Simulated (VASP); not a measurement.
# BiBrO (P4/nmm) in VASP: a series of runs

Runs on BiBrO. Level: r2SCAN. Tasks: single point.

Program: VASP 6.6.1. These are calculated values, not measurements. Logs are shortened: lines on timing, memory, paths and dates and some standing lists are left out, and cuts for length are marked.

### Step 1. The cell of the first run

The structure is tetragonal, space group P4/nmm (No. 129). The conventional cell has a = 3.928 Å, b = 3.928 Å, c = 8.773 Å, α = 90.00°, β = 90.00°, γ = 90.00°. Bi (site symmetry 4mm) has 4 O at 2.33 Å and 4 Br at 3.20 Å within 3.3 Å. Within 4.2 Å of Br (site symmetry 4mm) lie 5 Bi at 3.20 to 4.09 Å and 4 O at 3.46 Å and 8 Br at 3.93 to 4.15 Å. O (site symmetry -4m2) has 4 Bi at 2.33 Å and 4 O at 2.78 Å within 3.1 Å.

### Step 2. Single point, r2SCAN (22.56 Å³/atom)

POSCAR

```
BiBrO
1.0
    3.9282655743      0.0000000000      0.0000000000
    0.0000000000      3.9282655743      0.0000000000
    0.0000000000      0.0000000000      8.7725181782
Bi Br O
2 2 2
Direct
    0.0000000000      0.5000000000      0.1422184834
    0.5000000000      0.0000000000      0.8577815166
    0.0000000000      0.5000000000      0.6759700831
    0.5000000000      0.0000000000      0.3240299169
    0.0000000000      0.0000000000      0.0000000000
    0.5000000000      0.5000000000      0.0000000000
```

INCAR.step1

```
PREC = Accurate
ENCUT = 660
ISMEAR = 0
SIGMA = 0.02
LREAL = F
LASPH = T
NELM = 120
NBANDS = 37
GGA = PE
ALGO = Normal
EDIFF = 1E-5
LWAVE = T
LCHARG = F
GGA_COMPAT = F
```

INCAR.step2

```
PREC = Accurate
ENCUT = 660
EDIFF = 1E-6
ISMEAR = 0
SIGMA = 0.02
LREAL = F
LASPH = T
NELM = 120
ALGO = Normal
ISIF = 2
LWAVE = F
LCHARG = F
METAGGA = R2SCAN
LMIXTAU = T
NBANDS = 37
ISTART = 1
GGA_COMPAT = F
```

KPOINTS

```
Automatic mesh
0
Gamma
  6 6 4
```

Potentials or basis: VASP PAW PBE potentials, release 64 (Bi_d, Br, O).

Launch:

```
$ cat potpaw_PBE.64/Bi_d/POTCAR potpaw_PBE.64/Br/POTCAR potpaw_PBE.64/O/POTCAR > POTCAR
$ cp INCAR.step1 INCAR
$ mpirun -np 1 vasp_std > vasp.out
$ cp INCAR.step2 INCAR
$ mpirun -np 1 vasp_std > vasp.out
```

OUTCAR:

```text
PREC = Accurate
   ENCUT = 660
   EDIFF = 1E-6
   ISMEAR = 0
   LREAL = F
   LASPH = T
   NELM = 120
   ISIF = 2
   METAGGA = R2SCAN
   ISTART = 1

 ion  position               nearest neighbor table
   1  0.000  0.500  0.142-   5 2.33   6 2.33   5 2.33   6 2.33   4 3.20   4 3.20   4 3.20   4 3.20
                             2 3.73   2 3.73   2 3.73   2 3.73
   2  0.500  0.000  0.858-   5 2.33   6 2.33   6 2.33   5 2.33   3 3.20   3 3.20   3 3.20   3 3.20
                             1 3.73   1 3.73   1 3.73   1 3.73
   3  0.000  0.500  0.676-   2 3.20   2 3.20   2 3.20   2 3.20
   4  0.500  0.000  0.324-   1 3.20   1 3.20   1 3.20   1 3.20
   5  0.000  0.000  0.000-   1 2.33   2 2.33   1 2.33   2 2.33
   6  0.500  0.500  0.000-   1 2.33   2 2.33   2 2.33   1 2.33

  LATTYP: Found a simple tetragonal cell.
 ALAT       =     3.9282655743
 C/A-ratio  =     2.2331784886

  Lattice vectors:

 A1 = (   3.9282655743,   0.0000000000,   0.0000000000)
 A2 = (   0.0000000000,   3.9282655743,   0.0000000000)
 A3 = (   0.0000000000,   0.0000000000,   8.7725181782)

Analysis of symmetry for initial positions (statically):
=====================================================================
 Subroutine PRICEL returns:
 Original cell was already a primitive cell.

 Routine SETGRP: Setting up the symmetry group for a
 simple tetragonal supercell.

 Subroutine GETGRP returns: Found 16 space group operations
 (whereof  8 operations were pure point group operations)
 out of a pool of 16 trial point group operations.

The static configuration has the point symmetry D_2d.
 The point group associated with its full space group is D_4h.

Analysis of symmetry for dynamics (positions and initial velocities):
=====================================================================
 Subroutine PRICEL returns:
 Original cell was already a primitive cell.

 Routine SETGRP: Setting up the symmetry group for a
 simple tetragonal supercell.

 Subroutine GETGRP returns: Found 16 space group operations
 (whereof  8 operations were pure point group operations)
 out of a pool of 16 trial point group operations.

The dynamic configuration has the point symmetry D_2d.
 The point group associated with its full space group is D_4h.

 Subroutine INISYM returns: Found 16 space group operations
 (whereof  8 operations are pure point group operations),
 and found     1 'primitive' translations

----------------------------------------------------------------------------------------

                                     Primitive cell

  volume of cell :     135.3711

  direct lattice vectors                    reciprocal lattice vectors
     3.928265574  0.000000000  0.000000000     0.254565273  0.000000000  0.000000000
     0.000000000  3.928265574  0.000000000     0.000000000  0.254565273  0.000000000
     0.000000000  0.000000000  8.772518178     0.000000000  0.000000000  0.113992354

  length of vectors
     3.928265574  3.928265574  8.772518178     0.254565273  0.254565273  0.113992354

  position of ions in fractional coordinates (direct lattice)
     0.000000000  0.500000000  0.142218483
     0.500000000  0.000000000  0.857781517
     0.000000000  0.500000000  0.675970083
     0.500000000  0.000000000  0.324029917
     0.000000000  0.000000000  0.000000000
     0.500000000  0.500000000  0.000000000

  ion indices of the primitive-cell ions
   primitive index   ion index
                 1           1
                 2           2
                 3           3
                 4           4
                 5           5
                 6           6

----------------------------------------------------------------------------------------

 KPOINTS: Automatic mesh

Automatic generation of k-mesh.
 Grid dimensions read from file:
 generate k-points for:    6    6    4

 Generating k-lattice:

  Cartesian coordinates                     Fractional coordinates (reciprocal lattice)
     0.042427546  0.000000000  0.000000000     0.166666667  0.000000000  0.000000000
     0.000000000  0.042427546  0.000000000     0.000000000  0.166666667  0.000000000
     0.000000000  0.000000000  0.028498089     0.000000000  0.000000000  0.250000000

  Length of vectors
     0.042427546  0.042427546  0.028498089

  Shift w.r.t. Gamma in fractional coordinates (k-lattice)
     0.000000000  0.000000000  0.000000000

 Subroutine IBZKPT returns following result:
 ===========================================

 Found     30 irreducible k-points:

 Following reciprocal coordinates:
            Coordinates               Weight
  0.000000  0.000000  0.000000      1.000000
  0.166667  0.000000  0.000000      4.000000
  0.333333  0.000000  0.000000      4.000000
  0.500000  0.000000  0.000000      2.000000
  0.166667  0.166667  0.000000      4.000000
  0.333333  0.166667  0.000000      8.000000
[... 16 lines left out ...]
  0.333333  0.000000  0.500000      4.000000
  0.500000  0.000000  0.500000      2.000000
 [... further k-points ...]
   k-points           NKPTS =     30   k-points in BZ     NKDIM =     30   number of bands    NBANDS=     37
   number of dos      NEDOS =    301   number of ions     NIONS =      6
   total plane-waves  NPLWV = 103680
   dimension x,y,z NGX =    36 NGY =   36 NGZ =   80
   dimension x,y,z NGXF=    72 NGYF=   72 NGZF=  160
   ions per type =               2   2   2
   NGX,Y,Z   is equivalent  to a cutoff of  15.24, 15.24, 15.16 a.u.
   NGXF,Y,Z  is equivalent  to a cutoff of  30.47, 30.47, 30.32 a.u.
 SYSTEM =  unknown system
   PREC   = accura    normal or accurate (medium, high low for compatibility)
   ISTART =      1    job   : 0-new  1-cont  2-samecut
   ICHARG =      0    charge: 1-file 2-atom 10-const
   ISPIN  =      1    spin polarized calculation?
   LNONCOLLINEAR =      F non collinear calculations
   LSORBIT =      F    spin-orbit coupling
   LASPH  =      T    aspherical Exc in radial PAW
   ENCUT  =  660.0 eV  48.51 Ry    6.96 a.u.   8.23  8.23 18.38*2*pi/ulx,y,z
   NELM   =    120;   NELMIN=  2; NELMDL=  0     # of ELM steps
   EDIFF  = 0.1E-05   stopping-criterion for ELM
   LREAL  =      F    real-space projection
[... 7 lines left out ...]
   TEBEG  =    0.0;   TEEND  =   0.0 temperature during run
   PSTRESS=    0.0 pullay stress
   NELECT =      56.0000    total number of electrons
   NUPDOWN=      -1.0000    fix difference up-down
   EMIN   =  10.00;   EMAX   =-10.00  energy-range for DOS
   EFERMI =   0.00;   METHOD = LEGACY
   ISMEAR =     0;   SIGMA  =   0.02  broadening in eV -4-tet -1-fermi 0-gaus
   EFERMI_NEDOS =   21; number of points for ismear=-14 and -15
   IALGO  =     38    algorithm
   IMIX   =      4    mixing-type and parameters
     AMIX     =   0.40;   BMIX     =  1.00
     AMIX_MAG =   1.60;   BMIX_MAG =  1.00
  volume/ion in A,a.u.               =      22.56       152.25
  Fermi-wavevector in a.u.,A,eV,Ry     =   1.219819  2.305124 20.244915  1.487959
  Thomas-Fermi vector in A             =   2.355058
   LORBIT       =      0    0 simple, 1 ext, 2 COOP (PROOUT), +10 PAW based schemes
   METAGGA = R2SCAN    functional components
   LHFCALC =     F    Hartree Fock is set to
   AEXX    =    0.0000 exact exchange contribution
   IVDW    =     0    specifies the selected vdW correction
   LEPSILON=     F    determine dielectric tensor
   LRPA    =     F    only Hartree local field effects (RPA)
 non-spin polarized calculation
 Gauss-broadening in eV      SIGMA  =   0.02
  energy-cutoff  :      660.00
  volume of cell :      135.37
 maximum number of plane-waves:      5256
 NGX is ok and might be reduce to    36
   NGX = 17   NGY = 17   NGZ = 37

 number of electron      56.0000003 magnetization

 Free energy of the ion-electron system (eV)
  ---------------------------------------------------
  ext. energy  EPLUGINS =         0.00000000
  ---------------------------------------------------
  free energy    TOTEN  =      -162.96368899 eV

  energy without entropy =     -162.96368899  energy(sigma->0) =     -162.96368899

 E-fermi :   3.0197     XC(G=0): -10.0180

 val. band max:        2.8553397675   @ k =   0.3333   0.0000   0.5000
 cond. band min:       5.5597988254   @ k =   0.0000   0.0000   0.5000
 fundamental gap:      2.7044590579
 Fermi energy:         3.0196867744

 k-point     1 :       0.0000    0.0000    0.0000
  band No.  band energies     occupation
      1     -19.9992      2.00000
      2     -19.7677      2.00000
      3     -19.7677      2.00000
      4     -19.7565      2.00000
      5     -19.7564      2.00000
      6     -19.7261      2.00000
[... 29 lines left out ...]
     36      11.7800      0.00000
     37      11.7830      0.00000

 k-point     2 :       0.1667    0.0000    0.0000
  band No.  band energies     occupation
      1     -19.9899      2.00000
      2     -19.7660      2.00000
      3     -19.7654      2.00000
      4     -19.7601      2.00000
      5     -19.7462      2.00000
      6     -19.7330      2.00000
[... 29 lines left out ...]
     36      12.0693      0.00000
     37      12.3581      0.00000

 k-point     3 :       0.3333    0.0000    0.0000
  band No.  band energies     occupation
      1     -19.9661      2.00000
      2     -19.8415      2.00000
      3     -19.7596      2.00000
      4     -19.7589      2.00000
      5     -19.7390      2.00000
      6     -19.7373      2.00000
[... 29 lines left out ...]
     36      12.4199      0.00000
     37      12.8530      0.00000

 k-point     4 :       0.5000    0.0000    0.0000
  band No.  band energies     occupation
      1     -19.9203      2.00000
      2     -19.9203      2.00000
      3     -19.7509      2.00000
      4     -19.7509      2.00000
      5     -19.7483      2.00000
      6     -19.7483      2.00000
[... 29 lines left out ...]
     36      11.8289      0.00000
     37      12.8074      0.00000
[... 683 lines left out ...]
      1     -19.9899      2.00000
      2     -19.7661      2.00000
      3     -19.7654      2.00000
      4     -19.7601      2.00000
      5     -19.7462      2.00000
      6     -19.7330      2.00000
[... 29 lines left out ...]
     36      12.3025      0.00000
     37      13.1299      0.00000

 k-point    23 :       0.3333    0.0000    0.5000
  band No.  band energies     occupation
      1     -19.9661      2.00000
      2     -19.8415      2.00000
      3     -19.7596      2.00000
      4     -19.7589      2.00000
      5     -19.7390      2.00000
      6     -19.7373      2.00000
[... 29 lines left out ...]
     36      12.8434      0.00000
     37      12.8688      0.00000

 k-point    24 :       0.5000    0.0000    0.5000
  band No.  band energies     occupation
      1     -19.9203      2.00000
      2     -19.9203      2.00000
      3     -19.7509      2.00000
      4     -19.7509      2.00000
      5     -19.7484      2.00000
      6     -19.7484      2.00000
[... 29 lines left out ...]
     36      12.3408      0.00000
     37      13.0177      0.00000

 [... further k-points ...]
[... 5 lines left out ...]
  --------------------------------------------------------------------------------------
  -------------------------------------------------------------------------------------
  Total       -0.1619868     -0.1619868     -0.1963800      0.0000000     -0.0000000      0.0000000
  in kB       -1.9171858     -1.9171858     -2.3242454      0.0000000     -0.0000000      0.0000000
  external PRESSURE =      -2.0528723 kB  Pullay stress =       0.0000000 kB

 VOLUME and BASIS-vectors are now :
 -----------------------------------------------------------------------------
  energy-cutoff  :      660.00
  volume of cell :      135.37
      direct lattice vectors                 reciprocal lattice vectors
     3.928265574  0.000000000  0.000000000     0.254565273  0.000000000  0.000000000
     0.000000000  3.928265574  0.000000000     0.000000000  0.254565273  0.000000000
     0.000000000  0.000000000  8.772518178     0.000000000  0.000000000  0.113992354

 POSITION                                       TOTAL-FORCE (eV/Angst)
 -----------------------------------------------------------------------------------
      0.00000      1.96413      1.24761        -0.000000      0.000000      0.093164
      1.96413      0.00000      7.52490         0.000000      0.000000     -0.093164
      0.00000      1.96413      5.92996         0.000000      0.000000      0.002715
      1.96413      0.00000      2.84256         0.000000      0.000000     -0.002715
      0.00000      0.00000      0.00000         0.000000     -0.000000     -0.000000
      1.96413      1.96413      0.00000         0.000000      0.000000     -0.000000
 -----------------------------------------------------------------------------------
    total drift:                                0.000000      0.000000      0.000000

  FREE ENERGIE OF THE ION-ELECTRON SYSTEM (eV)
  ---------------------------------------------------
  free  energy   TOTEN  =      -162.9636889880 eV

  energy  without entropy=     -162.9636889880  energy(sigma->0) =     -162.96368899
```

Run time: 23 min. Hardware: 1 thread of Oxide Virtual Turin-like, shared host; peak memory 0.44 GiB.

Results:

* Free energy: -162.9637 eV
* Pressure: -0.2 GPa
* Largest force: 0.093 eV/Å
* Band gap on the k mesh: 2.70 eV (least direct gap 2.94 eV)

Forces in eV/Å, atoms in the order of the input:
```
Bi   0.000  0.000  0.093
Bi   0.000  0.000 -0.093
Br   0.000  0.000  0.003
Br   0.000  0.000 -0.003
O    0.000  0.000  0.000
O    0.000  0.000  0.000
```

Caveat: the PAW data sets were made with another functional, which shifts forces and pressure a little; spin-orbit coupling is left out, which moves the levels of the heavy elements.

### Step 3. Single point, r2SCAN (23.22 Å³/atom)

This run uses another cell than the first one, of 23.22 Å³/atom.

POSCAR

```
BiBrO
1.0
    3.9288480960      0.0000000000      0.0000000000
    0.0000000000      3.9288480960      0.0000000000
    0.0000000000      0.0000000000      9.0253514828
Bi Br O
2 2 2
Direct
    0.0000000000      0.5000000000      0.1382366683
    0.5000000000      0.0000000000      0.8617633317
    0.0000000000      0.5000000000      0.6842108426
    0.5000000000      0.0000000000      0.3157891574
    0.0000000000      0.0000000000      0.0000000000
    0.5000000000      0.5000000000      0.0000000000
```

INCAR.step1

```
SYSTEM = BiBrO
PREC = Accurate
ENCUT = 660
ISMEAR = 0
SIGMA = 0.02
LREAL = .FALSE.
LASPH = .TRUE.
NELM = 120
NBANDS = 37
GGA = PE
ALGO = Normal
EDIFF = 1E-5
LWAVE = .TRUE.
LCHARG = .FALSE.
GGA_COMPAT = .FALSE.
```

INCAR.step2

```
SYSTEM = BiBrO
PREC = Accurate
ENCUT = 660
EDIFF = 1E-6
ISMEAR = 0
SIGMA = 0.02
LREAL = .FALSE.
LASPH = .TRUE.
NELM = 120
ALGO = Normal
ISIF = 2
LWAVE = .FALSE.
LCHARG = .TRUE.
METAGGA = R2SCAN
LMIXTAU = .TRUE.
LELF = .TRUE.
LVHAR = .TRUE.
NBANDS = 37
ISTART = 1
GGA_COMPAT = .FALSE.
```

KPOINTS

```
regular mesh
0
G
  6 6 4
  0 0 0
```

Potentials or basis: VASP PAW PBE potentials, release 64 (Bi_d, Br, O).

Launch:

```
$ cat potpaw_PBE.64/Bi_d/POTCAR potpaw_PBE.64/Br/POTCAR potpaw_PBE.64/O/POTCAR > POTCAR
$ cp INCAR.step1 INCAR
$ mpirun -np 1 vasp_std > vasp.out
$ cp INCAR.step2 INCAR
$ mpirun -np 1 vasp_std > vasp.out
```

Wall time 29 min (1 thread of Oxide Virtual Turin-like, shared host); peak memory 0.43 GiB.

The run converged. Its results:

* Free energy: -162.9523 eV
* Pressure: -0.4 GPa
* Largest force: 0.101 eV/Å
* Band gap on the k mesh: 2.74 eV (least direct gap 3.04 eV)

Forces in eV/Å, atoms in the order of the input:
```
Bi   0.000  0.000  0.101
Bi   0.000  0.000 -0.101
Br   0.000  0.000  0.005
Br   0.000  0.000 -0.005
O    0.000  0.000  0.000
O    0.000  0.000  0.000
```

Levels at points of the mesh, in eV from the valence-band top:
| k point | band 26 | band 27 | band 28 | band 29 | band 30 | band 31 |
| --- | --- | --- | --- | --- | --- | --- |
| (0.00, 0.00, 0.00) | -0.64 | -0.60 | -0.60 | 2.79 | 3.47 | 5.44 |
| (0.50, 0.00, 0.00) | -0.31 | -0.11 | -0.11 | 4.91 | 4.91 | 5.53 |
| (0.50, 0.50, 0.00) | -0.98 | -0.64 | -0.64 | 4.01 | 4.01 | 5.68 |
| (0.00, 0.00, 0.50) | -0.46 | -0.46 | -0.30 | 2.74 | 3.13 | 5.37 |
| (0.50, 0.00, 0.50) | -0.31 | -0.11 | -0.11 | 4.83 | 4.83 | 5.54 |
| (0.50, 0.50, 0.50) | -0.98 | -0.72 | -0.72 | 4.29 | 4.29 | 5.77 |

Caveat: the PAW data sets were made with another functional, which shifts forces and pressure a little; spin-orbit coupling is left out, which moves the levels of the heavy elements.
